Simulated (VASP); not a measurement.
Runs of VASP 6.6.1 on VS2. The cell holds a slab with vacuum, 6 atoms: a = 3.269 Å, b = 3.269 Å, c = 23.987 Å, α = 90.00°, β = 90.00°, γ = 120.00°. 

| task | level | cell | smearing | atoms held fixed (from 0) | gap on the mesh (eV) | moment (μB) | largest force (eV/Å) |
| --- | --- | --- | --- | --- | --- | --- | --- |
| relaxation of the atoms | PBE+D4 | atoms relaxed from: the (0 0 1) slab of VS2, cut from the database cell, not relaxed | gaussian 0.05 eV | [0, 4, 1] | none | 1.45 | - |
| relaxation of the atoms | PBE | atoms relaxed from: the (0 0 1) slab of VS2, cut from the database cell, not relaxed | gaussian 0.05 eV | [0, 4, 1] | none | (a) | - |
| work function | PBE | the (0 0 1) slab of VS2, cut from the database cell, not relaxed | gaussian 0.05 eV | - | none | (b) | 0.22 |
| single point | PBE | the (0 0 1) slab of VS2, cut from the database cell, not relaxed | fermi-dirac 0.05 eV | - | none | 1.39 | 0.21 |

Alike in all rows: potentials or basis VASP PAW PBE potentials, release 64 (S, V_sv); spin collinear, ferromagnetic start; k mesh 9 × 9 × 1; cutoff (eV) 520.

Estimate the missing entries.

(a) 1.49; (b) 1.48.

Caveats: without dispersion, layers of such crystals drift apart on relaxing, which shifts levels and gaps (some runs).

A gap of «none» marks a metal or a gap under the smearing width.

Run times: 4 timed runs behind this needed 2.9 to 47 min of wall time each, on one MPI rank of AMD EPYC 9R45 (Zen 5). Of these: PBE single point, 3.6 min; PBE+D4 relaxation, 34 min; PBE relaxation, 47 min. Launch command: `mpirun -np 1 vasp_std > vasp.out`. This isn't a like-for-like benchmark. The hosts were shared with other jobs.
